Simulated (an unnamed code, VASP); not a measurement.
## Cross-check of CsBr between VASP and the unnamed code

One calculation is typed for both programs; each brings its own data sets. How far apart do they land? The cell is taken from a series of runs on this material, whose earlier steps may have relaxed, scaled, displaced or heated it; both programs get it as it stands.

Main program and level: unnamed code; plane waves, with VASP 6.6.1 beside it; PBE with D3(BJ).

**1. The structure**

The structure is cubic, space group Pm-3m (No. 221). The conventional cell has a = 4.286 Å, b = 4.286 Å, c = 4.286 Å, α = 90.00°, β = 90.00°, γ = 90.00°. Cs has 8 Br at 3.71 Å nearest. Br has 8 Cs at 3.71 Å nearest. Farther neighbours and most contacts between anions are not listed.

**2. The unnamed code: relaxation of cell and atoms, PBE with D3(BJ)**

The unnamed code runs on its default PAW (the set named soft_2) files.

The relaxed volume is the usual yardstick between codes: in a stiff, nearly cubic crystal its relative difference is about their pressure difference at one cell divided by the bulk modulus.

Input file input.yaml:

```yaml
crystal:
  lattice:
    - [4.286, 0.0, 0.0]
    - [0.0, 4.286, 0.0]
    - [0.0, 0.0, 4.286]
  atoms:
    - { symbol: Cs, position: [0.0, 0.0, 0.0] }
    - { symbol: Br, position: [0.5, 0.5, 0.5] }
kpoints:
  mp_grid: { grid: [6, 6, 6] }
hamiltonian:
  xc: pbe
  dispersion: d3bj
scf:
  occupations: { method: gaussian, width: 0.02 }
output:
  forces: true
  stress: true
  eigenvalues: true
relax:
  adjacent_minimum: "off"
  f_tol: 0.005
  max_steps: 60
  cell: { stress_tol: 0.03 }
```

Started as:

```sh
$ dft run input.yaml --threads 4 --pin off --max-ram 8192MiB --backend cpu --events-out ev --progress --plain --runs-dir out
```

Numbers of over 12 decimals in the logs are rounded to 6 here.

The log of the run:

```text
Engine: dft, x86_64-unknown-linux-gnu
Pseudopotentials: kind: paw
Pseudopotential: Cs, paw, valence charge 9, recommended cutoff 420 eV (normal), Cs.paw
Pseudopotential: Br, paw, valence charge 7, recommended cutoff 420 eV (normal), Br.paw
Functional definition: PBE
  parameter kappa = 0.804
  parameter beta = 0.066725
  exchange = pbe_x(kappa = kappa, mu = beta*pi^2/3)
  correlation = pbe_c(beta = beta)
Crystal: 2 atoms, lattice volume = 78.733 Å³
Basis set: ecut = 420 eV, 1551 PW (Γ), exchange–correlation on 60×60×60 points (8 copies of the dense FFT grid, shifted against one another)
Bands: 12, of which v1, the nominal top of the filled ones, is band 8 counted from 1 (7 counted from 0)
Symmetry: 48 space group operations
Space group: Pm-3m (ITA 221), of the structure as read, at distance tolerance 4.3e-5 Å
k-points: 20 of 216
Non-local potential: Cs, projectors of the file, l = 0: 3, l = 1: 2, l = 2: 2, l = 3: 2
Non-local potential: Br, projectors of the file, l = 0: 2, l = 1: 2, l = 2: 2
PAW form: soft (Blöchl's): semilocal exchange-correlation on the pseudo side does not see the compensation charge
PAW one-centre angular grid: Cs, 194 points (default); XC on 64 Gauss nodes
PAW one-centre angular grid: Br, 110 points (default); XC on 64 Gauss nodes
Initial density: superposition of atomic densities (neutral atoms: chi_scale 0, normalization atom), corrected by the library's trained network
Initial wavefunctions: pseudopotential atomic-orbital guess
Functional: x = pbe(κ = 0.804, μ = 0.219515), c = pbe(β = 0.066725)
SCF iter   1: F=—  HF=-8457.906990 eV  |F-HF|=—  |Δ(HF+E_count)|=         —  Δρ=3.37e-4  dr2=1.00e-4  ethr=1.77e-3  ⟨swp⟩=8.1  Hψ=1735  notcnv=0
preconditioner: auto → Resta (q_TF=auto, 2.092 Å⁻¹)  ε∞=2.8  [insulator: Δε(μ)=4.534 eV  Ē_g=11.750 eV  σ=0.020 eV  W_gap=1.00  n_scr=18 (ndim 8)  ℏωp=15.7 eV  f_vac=0.000  D(μ)=0.00/eV (n_scr^D=0)  ε∞_Penn≈2.8]
SCF iter   2: F=—  HF=-8457.907362 eV  |F-HF|=—  |Δ(HF+E_count)|=   3.72e-4  Δρ=2.01e-4  dr2=3.84e-5  ethr=6.28e-7  ⟨swp⟩=3.3  Hψ=728  notcnv=0
SCF iter   3: F=—  HF=-8457.907480 eV  |F-HF|=—  |Δ(HF+E_count)|=   1.18e-4  Δρ=6.35e-5  dr2=3.32e-6  ethr=2.40e-7  ⟨swp⟩=2.0  Hψ=443  notcnv=0
SCF iter   4: F=—  HF=-8457.907479 eV  |F-HF|=—  |Δ(HF+E_count)|=   4.49e-7  Δρ=2.66e-5  dr2=4.82e-7  ethr=2.07e-8  ⟨swp⟩=2.0  Hψ=307  notcnv=0
iter 5 did not close the SCF: its close was put off for the readings that it lacked (scf_convergence_deferred on its scf_iter line)
SCF iter   5: F=-8457.907480 eV  HF=-8457.907480 eV  |F-HF|=4.74e-9  |Δ(HF+E_count)|=   6.81e-7  Δρ=3.59e-6  dr2=1.13e-8  ethr=3.01e-9  ⟨swp⟩=2.1  Hψ=385  notcnv=0
SCF iter   6: F=-8457.907480 eV  HF=-8457.907480 eV  |F-HF|=3.82e-11  |Δ(HF+E_count)|=   1.04e-8  Δρ=5.54e-7  dr2=2.45e-10  ethr=7.06e-11  ⟨swp⟩=3.0  Hψ=907  notcnv=0
SCF 1 converged in 6 iterations: F = -8457.907480 eV  dr2 = 2.45e-10
  greatest PAW one-centre occupation: 0.926 electrons in one spin orbital (limit 2), on the Cs atom at site 0 (counted from 0), in its partial waves of l = 0
relax step   1: F+E_penalty+E_count = -8457.90748012 eV  Δ(F+E_penalty+E_count) = +0.000e0 eV  max|allowed force component| = 2.998e-29 eV/Å  Δτ_max = 0.0000 Å  P = +0.183 GPa  Ω = 78.733 Å³  (6 SCF iters, dr2 threshold 1.00e-7 eV, accepted)
[...]
relax step   2: F+E_penalty+E_count = -8457.90781620 eV  Δ(F+E_penalty+E_count) = -3.361e-4 eV  max|allowed force component| = 2.597e-30 eV/Å  Δτ_max = 0.0000 Å  P = +0.108 GPa  Ω = 79.115 Å³  energy of the carried Pulay correction = -1.009e-5 eV  (4 SCF iters, dr2 threshold 8.33e-8 eV, accepted)
[...]
relax step   3: F+E_penalty+E_count = -8457.90799575 eV  Δ(F+E_penalty+E_count) = -1.796e-4 eV  max|allowed force component| = 1.060e-30 eV/Å  Δτ_max = 0.0000 Å  P = +0.003 GPa  Ω = 79.679 Å³  energy of the carried Pulay correction = -2.494e-5 eV  (4 SCF iters, dr2 threshold 2.94e-8 eV, accepted)
[...]
relax step   4: F+E_penalty+E_count = -8457.90801993 eV  Δ(F+E_penalty+E_count) = -2.418e-5 eV  max|allowed force component| = 2.521e-30 eV/Å  Δτ_max = 0.0000 Å  P = +0.002 GPa  Ω = 79.679 Å³  stress off target by 2.24e-3 GPa  SCF on the basis re-selected at this cell (its energy is not comparable with the rows above)  (5 SCF iters)
basis re-selected at this cell: Δ(F+E_penalty+E_count) = -2.418e-5 eV, ΔP = -0.000 GPa vs the last step (what re-selecting the basis moved, of the pressure what is left beyond the Pulay correction that the steps carried, after the strain that the cell walked since its last selection, with what the two solves' SCF thresholds leave and, on support functions, any second-order correction that the steps lacked; it is no m [...]
SCF converged after 5 iterations
Free energy (F): -8457.908020 eV
Harris-Foulkes:  -8457.908020 eV  (|F-HF|=2.18e-11)
Internal energy: -8457.908020 eV  (E = F + TS)
E sigma→0 (E₀):  -8457.908020 eV
Fermi energy:    5.238514 eV
--- Per-component energies (eV) ---
  E_band       = -58.571331
  E_kinetic    = 276.880179
  E_local      = -418.381667  (includes V_loc(G=0)·N_el)
  E_nonlocal   = 100.325897
  E_hartree    = 123.236646
  E_xc         = -440.028000
  E_vxc        = -231.597432  (∫ρ·V_xc dr)
  E_paw        = -7313.293913  (= ΣΔE_a)
  E_vpaw       = -32.271605  (= ΣTr[D̂ρ^β])
  E_aug_tail   = -0.000002  (compensation charges beyond the density's cutoff)
  E_ewald      = -786.209642
  E_disp       = -0.437519  (pairwise vdW)
  E_smearing   = -0.000000  (= −TS)
  E_closure    = 0.000000  (closes the sum)
  Σ components = -8457.908020   (vs F -8457.908020, Δ=0.00e0)
--- Forces (eV/Å), atoms counted from 1 ---
  atom   1  Cs    -0.00000000    -0.00000000     0.00000000
  atom   2  Br     0.00000000     0.00000000    -0.00000000
  max |Σ_I F_I| component: 4.95e-30 eV/Å
--- Stress (GPa, compression-positive) ---
        0.002243       0.000000      -0.000000
        0.000000       0.002243       0.000000
       -0.000000       0.000000       0.002243
  P = ⅓ Tr σ = 0.0022 GPa (0.022 kbar)
--- Band table (eV; the first three rows and the last of 20) ---
  k-point 0: bands = [... 4 lower, -3.3770, 2.9962, 2.9962, 2.9962, 7.4806, 7.9353, 7.9353, 12.1017]
  k-point 1: bands = [... 4 lower, -3.3521, 2.5956, 2.9483, 2.9483, 8.1088, 8.1263, 8.5259, 11.9372]
  k-point 2: bands = [... 4 lower, -3.3010, 1.9660, 2.8493, 2.8493, 8.5706, 9.4516, 9.8786, 11.8133]
  k-point 19: bands = [... 4 lower, -3.7700, 1.8520, 1.8520, 1.8520, 11.2800, 11.2800, 11.2800, 12.1018]
--- Relaxed structure (3 steps of the walk, 3 accepted, 1 SCFs on fresh bases) ---
  F+E_penalty+E_count = -8457.90801993 eV   max|allowed force component| = 2.521e-30 eV/Å   (the final SCF, on the basis selected at the relaxed cell)
  cell:  # Å, volume = 79.6794 Å³
    - [4.303106, 0, 0]
    - [0, 4.303106, 0.0]
    - [0, 0.0, 4.303106]
  atoms:
    - { symbol: Cs, position: [0, 0, 0] }
    - { symbol: Br, position: [0.5, 0.5, 0.5] }
```

It took 1.4 s on 4 threads of Intel Xeon 6975P-C (Granite Rapids), shared host; peak memory 0.44 GiB.

**3. VASP: relaxation of cell and atoms, PBE with D3(BJ)**

The same cell, functional, mesh and smearing now go to VASP, with its own data sets.

Lines of VASP's logs that name or quote its potential files are left out.

Input file INCAR:

```
SYSTEM = CsBr
ALGO = Normal ; EDIFF = 1E-7
EDIFFG = -0.005 ; ENCUT = 600
GGA = PE ; IBRION = 2
ISIF = 3 ; ISMEAR = 0
IVDW = 12 ; LASPH = .True.
LCHARG = .False. ; LREAL = .False.
LWAVE = .False. ; NELM = 80
NSW = 80 ; PREC = Accurate
SIGMA = 0.02
```

Input file POSCAR:

```
CsBr
1.0
    4.2860000000      0.0000000000      0.0000000000
    0.0000000000      4.2860000000      0.0000000000
    0.0000000000      0.0000000000      4.2860000000
Cs Br
1 1
Direct
    0.0000000000      0.0000000000      0.0000000000
    0.5000000000      0.5000000000      0.5000000000
```

Input file KPOINTS:

```
k-points
0
Gamma
  6 6 6
  0 0 0
```

The projector-augmented-wave data sets are Cs_sv and Br (PBE family, release 64).

Started as:

```sh
$ mpirun -np 1 vasp_std > vasp.out
```

The log of the run:

```text
[banner, memory and clock lines left out]
POSCAR found type information on POSCAR CsBr
 POSCAR found :  2 types and       2 ions
 LDA part: xc-table for (Slater+PW92), standard interpolation
 POSCAR, INCAR and KPOINTS ok, starting setup
 FFT: planning ... GRIDC
 FFT: planning ... GRID_SOFT
 FFT: planning ... GRID
 WAVECAR not read
 entering main loop
N       E                     dE             d eps       ncg     rms          rms(c)
DAV:   1     0.105900188233E+03    0.10590E+03   -0.72978E+03   480   0.127E+03
DAV:   2     0.145871807173E+01   -0.10444E+03   -0.99105E+02   732   0.194E+02
DAV:   3    -0.619331072663E+01   -0.76520E+01   -0.76337E+01   604   0.600E+01
DAV:   4    -0.626661789600E+01   -0.73307E-01   -0.73283E-01   556   0.701E+00
DAV:   5    -0.626726682686E+01   -0.64893E-03   -0.64883E-03   600   0.639E-01    0.180E+00
DAV:   6    -0.603820023678E+01    0.22907E+00   -0.34842E-01   540   0.309E+00    0.110E+00
DAV:   7    -0.600129891650E+01    0.36901E-01   -0.18439E-01   596   0.226E+00    0.584E-01
DAV:   8    -0.600405574053E+01   -0.27568E-02   -0.11382E-02   564   0.775E-01    0.915E-02
DAV:   9    -0.600437678806E+01   -0.32105E-03   -0.21480E-03   540   0.296E-01    0.760E-02
DAV:  10    -0.600444131017E+01   -0.64522E-04   -0.13625E-04   560   0.996E-02    0.145E-02
DAV:  11    -0.600444686249E+01   -0.55523E-05   -0.37645E-05   552   0.409E-02    0.443E-03
DAV:  12    -0.600444673269E+01    0.12980E-06   -0.54876E-06   576   0.161E-02    0.892E-04
DAV:  13    -0.600444679369E+01   -0.60998E-07   -0.12877E-07   460   0.306E-03
   1 F= -.64468648E+01 E0= -.64468648E+01  d E =-.644686E+01
       N       E                     dE             d eps       ncg     rms          rms(c)
DAV:   1    -0.601547488046E+01   -0.11028E-01   -0.12779E-01   480   0.229E+00    0.370E-01
DAV:   2    -0.601008242549E+01    0.53925E-02   -0.78529E-03   496   0.527E-01    0.152E-01
DAV:   3    -0.600881745202E+01    0.12650E-02   -0.39290E-03   480   0.372E-01    0.575E-02
DAV:   4    -0.600878046667E+01    0.36985E-04   -0.12570E-04   516   0.734E-02    0.177E-02
DAV:   5    -0.600877886850E+01    0.15982E-05   -0.11071E-05   564   0.220E-02    0.965E-03
DAV:   6    -0.600877818968E+01    0.67882E-06   -0.78915E-07   528   0.704E-03    0.225E-03
DAV:   7    -0.600877815292E+01    0.36763E-07   -0.82076E-08   328   0.169E-03
   2 F= -.64475818E+01 E0= -.64475818E+01  d E =-.716921E-03
       N       E                     dE             d eps       ncg     rms          rms(c)
DAV:   1    -0.601582419710E+01   -0.70460E-02   -0.77685E-02   480   0.179E+00    0.289E-01
DAV:   2    -0.601254590206E+01    0.32783E-02   -0.47893E-03   496   0.411E-01    0.118E-01
DAV:   3    -0.601177893694E+01    0.76697E-03   -0.23815E-03   480   0.289E-01    0.447E-02
DAV:   4    -0.601175482514E+01    0.24112E-04   -0.76853E-05   504   0.573E-02    0.138E-02
DAV:   5    -0.601175365884E+01    0.11663E-05   -0.67395E-06   548   0.172E-02    0.752E-03
DAV:   6    -0.601175309287E+01    0.56598E-06   -0.48251E-07   516   0.549E-03    0.174E-03
DAV:   7    -0.601175306947E+01    0.23396E-07   -0.51383E-08   264   0.133E-03
   3 F= -.64477670E+01 E0= -.64477670E+01  d E =-.902168E-03
[... lines that VASP prints between these steps are left out, but for these:]
 reached required accuracy - stopping structural energy minimisation
```

From OUTCAR (step 3):

```text
 ion  position               nearest neighbor table
   1  0.000  0.000  0.000-
   2  0.500  0.500  0.500-

----------------------------------------------------------------------------------------

  volume of cell :      78.7329

  direct lattice vectors                    reciprocal lattice vectors
     4.286000000  0.000000000  0.000000000     0.233317779  0.000000000  0.000000000
     0.000000000  4.286000000  0.000000000     0.000000000  0.233317779  0.000000000
     0.000000000  0.000000000  4.286000000     0.000000000  0.000000000  0.233317779

 Following reciprocal coordinates:
            Coordinates               Weight
  0.000000  0.000000  0.000000      1.000000
  0.166667  0.000000  0.000000      6.000000
  0.333333  0.000000  0.000000      6.000000
  0.500000  0.000000  0.000000      3.000000
  0.166667  0.166667  0.000000     12.000000
  0.333333  0.166667  0.000000     24.000000
  0.500000  0.166667  0.000000     12.000000
  0.333333  0.333333  0.000000     12.000000
  0.500000  0.333333  0.000000     12.000000
  0.500000  0.500000  0.000000      3.000000
  0.166667  0.166667  0.166667      8.000000
  0.333333  0.166667  0.166667     24.000000
  0.500000  0.166667  0.166667     12.000000
  0.333333  0.333333  0.166667     24.000000
  0.500000  0.333333  0.166667     24.000000
  0.500000  0.500000  0.166667      6.000000
  0.333333  0.333333  0.333333      8.000000
  0.500000  0.333333  0.333333     12.000000
  0.500000  0.500000  0.333333      6.000000
  0.500000  0.500000  0.500000      1.000000
[...]
1     -20.1467      2.00000
      2     -12.7201      2.00000
      3      -6.9208      2.00000
      4      -6.8114      2.00000
      5      -6.7234      2.00000
      6      -0.9120      2.00000
      7      -0.5653      2.00000
      8      -0.4482      2.00000
      9       5.0632      0.00000
     10       5.1484      0.00000
     11       5.5249      0.00000
     12       8.0620      0.00000

 k-point     6 :       0.3333    0.1667    0.0000
  band No.  band energies     occupation
      1     -20.1224      2.00000
      2     -12.7121      2.00000
      3      -7.0989      2.00000
      4      -6.8442      2.00000
      5      -6.6776      2.00000
      6      -1.2973      2.00000
      7      -0.6554      2.00000
      8      -0.4996      2.00000
      9       5.4420      0.00000
     10       5.9340      0.00000
     11       6.7033      0.00000
     12       7.7931      0.00000

 k-point     7 :       0.5000    0.1667    0.0000
  band No.  band energies     occupation
      1     -20.1101      2.00000
      2     -12.7087      2.00000
      3      -7.1881      2.00000
      4      -6.8533      2.00000
      5      -6.6543      2.00000
      6      -1.4781      2.00000
      7      -0.6872      2.00000
      8      -0.5274      2.00000
      9       5.6442      0.00000
     10       6.4483      0.00000
     11       6.9620      0.00000
     12       7.9413      0.00000

 k-point     8 :       0.3333    0.3333    0.0000
  band No.  band energies     occupation
      1     -20.0998      2.00000
      2     -12.6722      2.00000
      3      -7.2023      2.00000
      4      -7.0968      2.00000
      5      -6.6414      2.00000
      6      -1.1433      2.00000
      7      -0.8379      2.00000
      8      -0.4498      2.00000
      9       5.2736      0.00000
     10       5.7246      0.00000
     11       7.1838      0.00000
     12       7.8046      0.00000

------------------------ aborting loop because EDIFF is reached ----------------------------------------

 Edisp (eV)   -0.43601

 E8    (eV) :    -0.2232

  FORCE on cell =-STRESS in cart. coord.  units (eV):
  Direction    XX          YY          ZZ          XY          YZ          ZX
  --------------------------------------------------------------------------------------
  augment   -20.10399   -20.10399   -20.10399     0.00000    -0.00000     0.00000
  -------------------------------------------------------------------------------------
  Total       0.00279     0.00279     0.00279     0.00000     0.00000    -0.00000
  in kB       0.05587     0.05587     0.05587     0.00000     0.00000    -0.00000
  external pressure =        0.06 kB  Pullay stress =        0.00 kB

 VOLUME and BASIS-vectors are now :
 -----------------------------------------------------------------------------
  energy-cutoff  :      600.00
  volume of cell :       79.93
      direct lattice vectors                 reciprocal lattice vectors
     4.307623993  0.000000000 -0.000000000     0.232146539  0.000000000  0.000000000
    -0.000000000  4.307623993 -0.000000000    -0.000000000  0.232146539 -0.000000000
    -0.000000000  0.000000000  4.307623993     0.000000000  0.000000000  0.232146539

 POSITION                                       TOTAL-FORCE (eV/Angst)
 -----------------------------------------------------------------------------------
      0.00000      0.00000      0.00000         0.000000      0.000000      0.000000
      2.15381      2.15381      2.15381        -0.000000      0.000000      0.000000
 -----------------------------------------------------------------------------------
    total drift:                                0.000000      0.000000      0.000000

  FREE ENERGIE OF THE ION-ELECTRON SYSTEM (eV)
  ---------------------------------------------------
  free  energy   TOTEN  =        -6.4477669987 eV

  energy  without entropy=       -6.4477669987  energy(sigma->0) =       -6.44776700

 reached required accuracy - stopping structural energy minimisation

[... 12 further parts left out ...]
```

CONTCAR:

```
CsBr
   1.00000000000000
     4.3076239933446070    0.0000000000000000   -0.0000000000000000
    -0.0000000000000000    4.3076239933446070   -0.0000000000000000
    -0.0000000000000000    0.0000000000000000    4.3076239933446070
  Cs              Br
     1     1
Direct
     0.0000000000000000    0.0000000000000000    0.0000000000000000
     0.5000000000000000    0.5000000000000000    0.5000000000000000
```

**4. Differences**

Known differences besides the potentials themselves: the cutoff is 420 eV in the unnamed code and 600 eV in VASP; the unnamed code adds a Pulay correction to the stress that steers its cell, VASP none. Total energies have different zeros and are not compared.

Both answers:

```csv
quantity,unnamed code,VASP,difference
volume (Å³),79.68,79.93,-0.31 %
"edge a after relaxation, in the typed setting (Å)",4.303,4.308,-0.10 %
```

**5. Summary of results**

* difference in volume (relaxation of cell and atoms, PBE with D3(BJ)): -0.31 %

What this shows: The difference in volume is -0.31 % (relaxation of cell and atoms, PBE with D3(BJ)), within the 1.2 % picked in this series as the mark of a large difference, as far as the stopping tolerances let one tell. How closely two codes agree says nothing of how well the functional describes the real material.

[Lines on the potential files, build, host, timing and source positions are cut from VASP's logs without a mark.]

[Logs are printed without paths, hosts, clocks, repeated set-up lines and the standing remarks that a program may print on its own settings, such as how far it seeks lower states.]

[Hosts, paths, dates, database ids (printed as entryN), source tags and the programs' standing remarks are cut or masked in the printed files.]

[VASP runs that did not converge can be left out without a line of their own.]
